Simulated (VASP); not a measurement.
# K4Te4O11 (a cell with a defect) in VASP: single point with PBEsol

Aim: the single point of K4Te4O11 (a cell with a defect) with PBEsol.

All numbers are computed with VASP 6.6.1; they aren't measurements. Logs are shortened: lines on timing, memory, paths and dates and some standing lists are left out, and cuts for length are marked.

### Step 1. The cell of the first run

The cell holds a defect, 19 atoms: a = 8.229 Å, b = 8.229 Å, c = 4.114 Å, α = 90.00°, β = 90.00°, γ = 90.00°.

### Step 2. Single point, PBEsol

File INCAR:

```
PREC = Accurate
ENCUT = 520
EDIFF = 1E-6
ISMEAR = 0
SIGMA = 0.3
LREAL = False
LASPH = True
NELM = 120
ALGO = Normal
ISIF = 2
LWAVE = False
LCHARG = False
GGA = PS
NBANDS = 78
GGA_COMPAT = False
```

File KPOINTS:

```
Automatic mesh
0
Gamma
  2 2 4
```

File POSCAR:

```
K4Te4O11
1.0
    8.2287800000      0.0000000000      0.0000000000
    0.0000000000      8.2287800000      0.0000000000
    0.0000000000      0.0000000000      4.1143900000
K Te O
4 4 11
Direct
   -0.0110858600      0.0000000000      0.0000000000
   -0.0041719648      0.5000000000      0.0000000000
    0.5110858600      0.0000000000      0.0000000000
    0.5041719648      0.5000000000      0.0000000000
    0.2500000000      0.2566697676      0.5000000000
    0.2500000000      0.7433302324      0.5000000000
    0.7500000000      0.2521326269      0.5000000000
    0.7500000000      0.7478673731      0.5000000000
    0.2500000000      0.2623324069      0.0000000000
   -0.0010579701      0.2521090660      0.5000000000
    0.2500000000      0.7376675931      0.0000000000
    0.2500000000      0.5000000000      0.5000000000
   -0.0010579701      0.7478909340      0.5000000000
    0.7500000000      0.2480474962      0.0000000000
    0.7500000000      0.0000000000      0.5000000000
    0.5010579701      0.2521090660      0.5000000000
    0.7500000000      0.7519525038      0.0000000000
    0.7500000000      0.5000000000      0.5000000000
    0.5010579701      0.7478909340      0.5000000000
```

Potentials or basis: VASP PAW PBE potentials, release 64 (K_sv, Te, O).

On the command line:

```
$ cat potpaw_PBE.64/K_sv/POTCAR potpaw_PBE.64/Te/POTCAR potpaw_PBE.64/O/POTCAR > POTCAR
$ mpirun -np 1 vasp_std > vasp.out
```

OUTCAR:

```text
PREC = Accurate
   ENCUT = 520
   EDIFF = 1E-6
   ISMEAR = 0
   LREAL = False
   LASPH = True
   NELM = 120
   ISIF = 2
   GGA = PS

 ion  position               nearest neighbor table
   1  0.989  0.000  0.000-  14 2.83  17 2.83  15 2.85  15 2.85   7 3.52   7 3.52   8 3.52   8 3.52
                             6 3.65   6 3.65   5 3.65   5 3.65
   2  0.996  0.500  0.000-   9 2.86  11 2.86  18 2.89  18 2.89   7 3.53   7 3.53   8 3.53   8 3.53
                             6 3.55   6 3.55   5 3.55   5 3.55
   3  0.511  0.000  0.000-  14 2.83  17 2.83  15 2.85  15 2.85   7 3.52   7 3.52   8 3.52   8 3.52
                             6 3.65   6 3.65   5 3.65   5 3.65
   4  0.504  0.500  0.000-   9 2.86  11 2.86  18 2.89  18 2.89   7 3.53   7 3.53   8 3.53   8 3.53
                             6 3.55   6 3.55   5 3.55   5 3.55
   5  0.250  0.257  0.500-  12 2.00   9 2.06   9 2.06  16 2.07  10 2.07   4 3.55   2 3.55   4 3.55
                             2 3.55   3 3.65   3 3.65   1 3.65   1 3.65
   6  0.250  0.743  0.500-  12 2.00  11 2.06  11 2.06  19 2.07  13 2.07   4 3.55   2 3.55   4 3.55
                             2 3.55   3 3.65   3 3.65   1 3.65   1 3.65
   7  0.750  0.252  0.500-  18 2.04  16 2.05  10 2.05  14 2.06  14 2.06  15 2.07   1 3.52   1 3.52
                             3 3.52   3 3.52   2 3.53   2 3.53   4 3.53   4 3.53
   8  0.750  0.748  0.500-  18 2.04  13 2.05  19 2.05  17 2.06  17 2.06  15 2.07   1 3.52   1 3.52
                             3 3.52   3 3.52   2 3.53   2 3.53   4 3.53   4 3.53
   9  0.250  0.262  0.000-   5 2.06   5 2.06   2 2.86   4 2.86
  10  0.999  0.252  0.500-   7 2.05   5 2.07
  11  0.250  0.738  0.000-   6 2.06   6 2.06   2 2.86   4 2.86
  12  0.250  0.500  0.500-   5 2.00   6 2.00
  13  0.999  0.748  0.500-   8 2.05   6 2.07
  14  0.750  0.248  0.000-   7 2.06   7 2.06   1 2.83   3 2.83
  15  0.750  0.000  0.500-   7 2.07   8 2.07   1 2.85   3 2.85   1 2.85   3 2.85
  16  0.501  0.252  0.500-   7 2.05   5 2.07
  17  0.750  0.752  0.000-   8 2.06   8 2.06   1 2.83   3 2.83
  18  0.750  0.500  0.500-   7 2.04   8 2.04   2 2.89   4 2.89   2 2.89   4 2.89
  19  0.501  0.748  0.500-   8 2.05   6 2.07

  LATTYP: Found a simple tetragonal cell.
 ALAT       =     8.2287800000
 C/A-ratio  =     0.5000000000

  Lattice vectors:

 A1 = (   8.2287800000,   0.0000000000,   0.0000000000)
 A2 = (   0.0000000000,   8.2287800000,   0.0000000000)
 A3 = (   0.0000000000,   0.0000000000,   4.1143900000)

Analysis of symmetry for initial positions (statically):
=====================================================================
 Subroutine PRICEL returns:
 Original cell was already a primitive cell.

 Routine SETGRP: Setting up the symmetry group for a
 simple tetragonal supercell.

 Subroutine GETGRP returns: Found  8 space group operations
 (whereof  4 operations were pure point group operations)
 out of a pool of 16 trial point group operations.

The static configuration has the point symmetry C_2v.
 The point group associated with its full space group is D_2h.

Analysis of symmetry for dynamics (positions and initial velocities):
=====================================================================
 Subroutine PRICEL returns:
 Original cell was already a primitive cell.

 Routine SETGRP: Setting up the symmetry group for a
 simple tetragonal supercell.

 Subroutine GETGRP returns: Found  8 space group operations
 (whereof  4 operations were pure point group operations)
 out of a pool of 16 trial point group operations.

The dynamic configuration has the point symmetry C_2v.
 The point group associated with its full space group is D_2h.

 Subroutine INISYM returns: Found  8 space group operations
 (whereof  4 operations are pure point group operations),
 and found     1 'primitive' translations

----------------------------------------------------------------------------------------

                                     Primitive cell

  volume of cell :     278.5970

  direct lattice vectors                    reciprocal lattice vectors
     8.228780000  0.000000000  0.000000000     0.121524697  0.000000000  0.000000000
     0.000000000  8.228780000  0.000000000     0.000000000  0.121524697  0.000000000
     0.000000000  0.000000000  4.114390000     0.000000000  0.000000000  0.243049395

  length of vectors
     8.228780000  8.228780000  4.114390000     0.121524697  0.121524697  0.243049395

  position of ions in fractional coordinates (direct lattice)
     0.988914140  0.000000000  0.000000000
     0.995828035  0.500000000  0.000000000
     0.511085860  0.000000000  0.000000000
     0.504171965  0.500000000  0.000000000
     0.250000000  0.256669768  0.500000000
     0.250000000  0.743330232  0.500000000
[... 11 lines left out ...]
     0.750000000  0.500000000  0.500000000
     0.501057970  0.747890934  0.500000000

  ion indices of the primitive-cell ions
   primitive index   ion index
                 1           1
                 2           2
                 3           3
                 4           4
                 5           5
                 6           6
[... 11 lines left out ...]
                18          18
                19          19

----------------------------------------------------------------------------------------

 KPOINTS: Automatic mesh

Automatic generation of k-mesh.
 Grid dimensions read from file:
 generate k-points for:    2    2    4

 Generating k-lattice:

  Cartesian coordinates                     Fractional coordinates (reciprocal lattice)
     0.060762349  0.000000000  0.000000000     0.500000000  0.000000000  0.000000000
     0.000000000  0.060762349  0.000000000     0.000000000  0.500000000  0.000000000
     0.000000000  0.000000000  0.060762349     0.000000000  0.000000000  0.250000000

  Length of vectors
     0.060762349  0.060762349  0.060762349

  Shift w.r.t. Gamma in fractional coordinates (k-lattice)
     0.000000000  0.000000000  0.000000000

 Subroutine IBZKPT returns following result:
 ===========================================

 Found     12 irreducible k-points:

 Following reciprocal coordinates:
            Coordinates               Weight
  0.000000  0.000000  0.000000      1.000000
  0.500000  0.000000  0.000000      1.000000
  0.000000  0.500000  0.000000      1.000000
  0.500000  0.500000  0.000000      1.000000
  0.000000  0.000000  0.250000      2.000000
  0.500000  0.000000  0.250000      2.000000
  0.000000  0.500000  0.250000      2.000000
  0.500000  0.500000  0.250000      2.000000
  0.000000  0.000000  0.500000      1.000000
  0.500000  0.000000  0.500000      1.000000
  0.000000  0.500000  0.500000      1.000000
  0.500000  0.500000  0.500000      1.000000
   k-points           NKPTS =     12   k-points in BZ     NKDIM =     12   number of bands    NBANDS=     78
   number of dos      NEDOS =    301   number of ions     NIONS =     19
   total plane-waves  NPLWV = 131072
   dimension x,y,z NGX =    64 NGY =   64 NGZ =   32
   dimension x,y,z NGXF=   128 NGYF=  128 NGZF=   64
   ions per type =               4   4  11
   NGX,Y,Z   is equivalent  to a cutoff of  12.93, 12.93, 12.93 a.u.
   NGXF,Y,Z  is equivalent  to a cutoff of  25.86, 25.86, 25.86 a.u.
 SYSTEM =  unknown system
   PREC   = accura    normal or accurate (medium, high low for compatibility)
   ISTART =      0    job   : 0-new  1-cont  2-samecut
   ICHARG =      2    charge: 1-file 2-atom 10-const
   ISPIN  =      1    spin polarized calculation?
   LNONCOLLINEAR =      F non collinear calculations
   LSORBIT =      F    spin-orbit coupling
   LASPH  =      T    aspherical Exc in radial PAW
   ENCUT  =  520.0 eV  38.22 Ry    6.18 a.u.  15.30 15.30  7.65*2*pi/ulx,y,z
   NELM   =    120;   NELMIN=  2; NELMDL= -5     # of ELM steps
   EDIFF  = 0.1E-05   stopping-criterion for ELM
   LREAL  =      F    real-space projection
   EDIFFG = 0.1E-04   stopping-criterion for IOM
   NSW    =      0    number of steps for IOM
   IBRION =     -1    ionic relax: 0-MD 1-quasi-New 2-CG
   NFREE  =      0    steps in history (QN), initial steepest desc. (CG)
   ISIF   =      2    stress and relaxation
   ISYM   =      2    0-nonsym 1-usesym 2-fastsym
   POTIM  = 0.5000    time-step for ionic-motion
   TEBEG  =    0.0;   TEEND  =   0.0 temperature during run
   PSTRESS=    0.0 pullay stress
   NELECT =     126.0000    total number of electrons
   NUPDOWN=      -1.0000    fix difference up-down
   EMIN   =  10.00;   EMAX   =-10.00  energy-range for DOS
   EFERMI =   0.00;   METHOD = LEGACY
   ISMEAR =     0;   SIGMA  =   0.30  broadening in eV -4-tet -1-fermi 0-gaus
   EFERMI_NEDOS =   21; number of points for ismear=-14 and -15
   IALGO  =     38    algorithm
   IMIX   =      4    mixing-type and parameters
     AMIX     =   0.40;   BMIX     =  1.00
     AMIX_MAG =   1.60;   BMIX_MAG =  1.00
  volume/ion in A,a.u.               =      14.66        98.95
  Fermi-wavevector in a.u.,A,eV,Ry     =   1.256627  2.374680 21.485099  1.579110
  Thomas-Fermi vector in A             =   2.390325
   LORBIT       =      0    0 simple, 1 ext, 2 COOP (PROOUT), +10 PAW based schemes
   GGA     = PS    functional components
   LHFCALC =     F    Hartree Fock is set to
   AEXX    =    0.0000 exact exchange contribution
   IVDW    =     0    specifies the selected vdW correction
   LEPSILON=     F    determine dielectric tensor
   LRPA    =     F    only Hartree local field effects (RPA)
 non-spin polarized calculation
 Gauss-broadening in eV      SIGMA  =   0.30
  energy-cutoff  :      520.00
  volume of cell :      278.60
 maximum number of plane-waves:      7592
 NGX is ok and might be reduce to    64
   NGX = 31   NGY = 31   NGZ = 15

 number of electron     126.0000053 magnetization

 Free energy of the ion-electron system (eV)
  ---------------------------------------------------
  ext. energy  EPLUGINS =         0.00000000
  ---------------------------------------------------
  free energy    TOTEN  =      -100.98468916 eV

  energy without entropy =     -100.90786716  energy(sigma->0) =     -100.94627816

 E-fermi :   4.6254     XC(G=0): -10.3596

 val. band max:        4.5923228830   @ k =   0.0000   0.5000   0.0000
 cond. band min:       4.7053617371   @ k =   0.5000   0.0000   0.5000
 fundamental gap:      0.1130388541
 Fermi energy:         4.6254338285

 k-point     1 :       0.0000    0.0000    0.0000
  band No.  band energies     occupation
      1     -24.3656      2.00000
      2     -24.3504      2.00000
      3     -23.9925      2.00000
      4     -23.9759      2.00000
      5     -15.8444      2.00000
      6     -15.3660      2.00000
[... 67 lines left out ...]
     74      10.9757      0.00000
     75      11.2243      0.00000

 k-point     2 :       0.5000    0.0000    0.0000
  band No.  band energies     occupation
      1     -24.3621      2.00000
      2     -24.3539      2.00000
      3     -23.9852      2.00000
      4     -23.9833      2.00000
      5     -15.6482      2.00000
      6     -15.6403      2.00000
[... 67 lines left out ...]
     74      11.2590      0.00000
     75      11.4554      0.00000

 k-point     3 :       0.0000    0.5000    0.0000
  band No.  band energies     occupation
      1     -24.3654      2.00000
      2     -24.3503      2.00000
      3     -23.9927      2.00000
      4     -23.9761      2.00000
      5     -15.7737      2.00000
      6     -15.4562      2.00000
[... 691 lines left out ...]
     74      10.0660      0.00000
     75      10.7416      0.00000

 k-point    12 :       0.5000    0.5000    0.5000
  band No.  band energies     occupation
      1     -24.3486      2.00000
      2     -24.3423      2.00000
      3     -23.9710      2.00000
      4     -23.9693      2.00000
      5     -15.1737      2.00000
      6     -14.8010      2.00000
[... 67 lines left out ...]
     74      10.1869      0.00000
     75      10.2289      0.00000
 [bands above 75 left out]

------------------------ aborting loop because EDIFF is reached ----------------------------------------

  FORCE on cell =-STRESS in cart. coord.  units (eV):
  Direction    XX          YY          ZZ          XY          YZ          ZX
  --------------------------------------------------------------------------------------
  -------------------------------------------------------------------------------------
  Total        0.7369316     -3.4505837      0.2213815      0.0000000      0.0000000      0.0000000
  in kB        4.2380044    -19.8438891      1.2731382      0.0000000      0.0000000      0.0000000
  external PRESSURE =      -4.7775822 kB  Pullay stress =       0.0000000 kB

 VOLUME and BASIS-vectors are now :
 -----------------------------------------------------------------------------
  energy-cutoff  :      520.00
  volume of cell :      278.60
      direct lattice vectors                 reciprocal lattice vectors
     8.228780000  0.000000000  0.000000000     0.121524697  0.000000000  0.000000000
     0.000000000  8.228780000  0.000000000     0.000000000  0.121524697  0.000000000
     0.000000000  0.000000000  4.114390000     0.000000000  0.000000000  0.243049395

 POSITION                                       TOTAL-FORCE (eV/Angst)
 -----------------------------------------------------------------------------------
      8.13756      0.00000      0.00000         0.006528      0.000000      0.000000
      8.19445      4.11439      0.00000        -0.000426      0.000000      0.000000
      4.20561      0.00000      0.00000        -0.006528      0.000000      0.000000
      4.14872      4.11439      0.00000         0.000426      0.000000      0.000000
      2.05720      2.11208      2.05720         0.000000     -0.020055      0.000000
      2.05720      6.11670      2.05720        -0.000000      0.020055      0.000000
[... 11 lines left out ...]
      6.17159      4.11439      2.05720         0.000000      0.000000      0.000000
      4.12310      6.15423      2.05720        -0.003142      0.000845      0.000000
 -----------------------------------------------------------------------------------
    total drift:                                0.000000      0.000000      0.000000

  FREE ENERGIE OF THE ION-ELECTRON SYSTEM (eV)
  ---------------------------------------------------
  free  energy   TOTEN  =      -100.9846891637 eV

  energy  without entropy=     -100.9078671610  energy(sigma->0) =     -100.94627816
```

Run time: 12 min. Hardware: 1 thread of Intel Xeon Platinum 8375C at 2.90GHz (Ice Lake), shared host; peak memory 0.46 GiB.

Results:

```
Free energy            : -100.9847 eV
Pressure               : -0.5 GPa
Largest force          : 0.020 eV/Å
Band gap on the k mesh : zero (bands 63 and 64 overlap by 2.45 eV)
```

Forces on the atoms (eV/Å):
```
K    0.007  0.000  0.000
K    0.000  0.000  0.000
K   -0.007  0.000  0.000
K    0.000  0.000  0.000
Te   0.000 -0.020  0.000
Te   0.000  0.020  0.000
Te   0.000 -0.012  0.000
Te   0.000  0.012  0.000
O    0.000 -0.009  0.000
O    0.003 -0.001  0.000
O    0.000  0.009  0.000
O    0.000  0.000  0.000
O    0.003  0.001  0.000
O    0.000  0.003  0.000
O    0.000  0.000  0.000
O   -0.003 -0.001  0.000
O    0.000 -0.003  0.000
O    0.000  0.000  0.000
O   -0.003  0.001  0.000
```

Stress tensor (GPa, compression positive):
```
 0.42  0.00  0.00
 0.00 -1.98  0.00
 0.00  0.00  0.13
```

Caveat: the k points lie up to 0.38 Å⁻¹ apart, too coarse for converged energies and pressures of a metal; so wide a smearing shifts energies and pressures; the PAW data sets were made with another functional, which shifts forces and pressure a little; spin-orbit coupling is left out, which moves the levels of the heavy elements.

The gap in the log of VASP goes by the Fermi energy; the results here count the filled bands.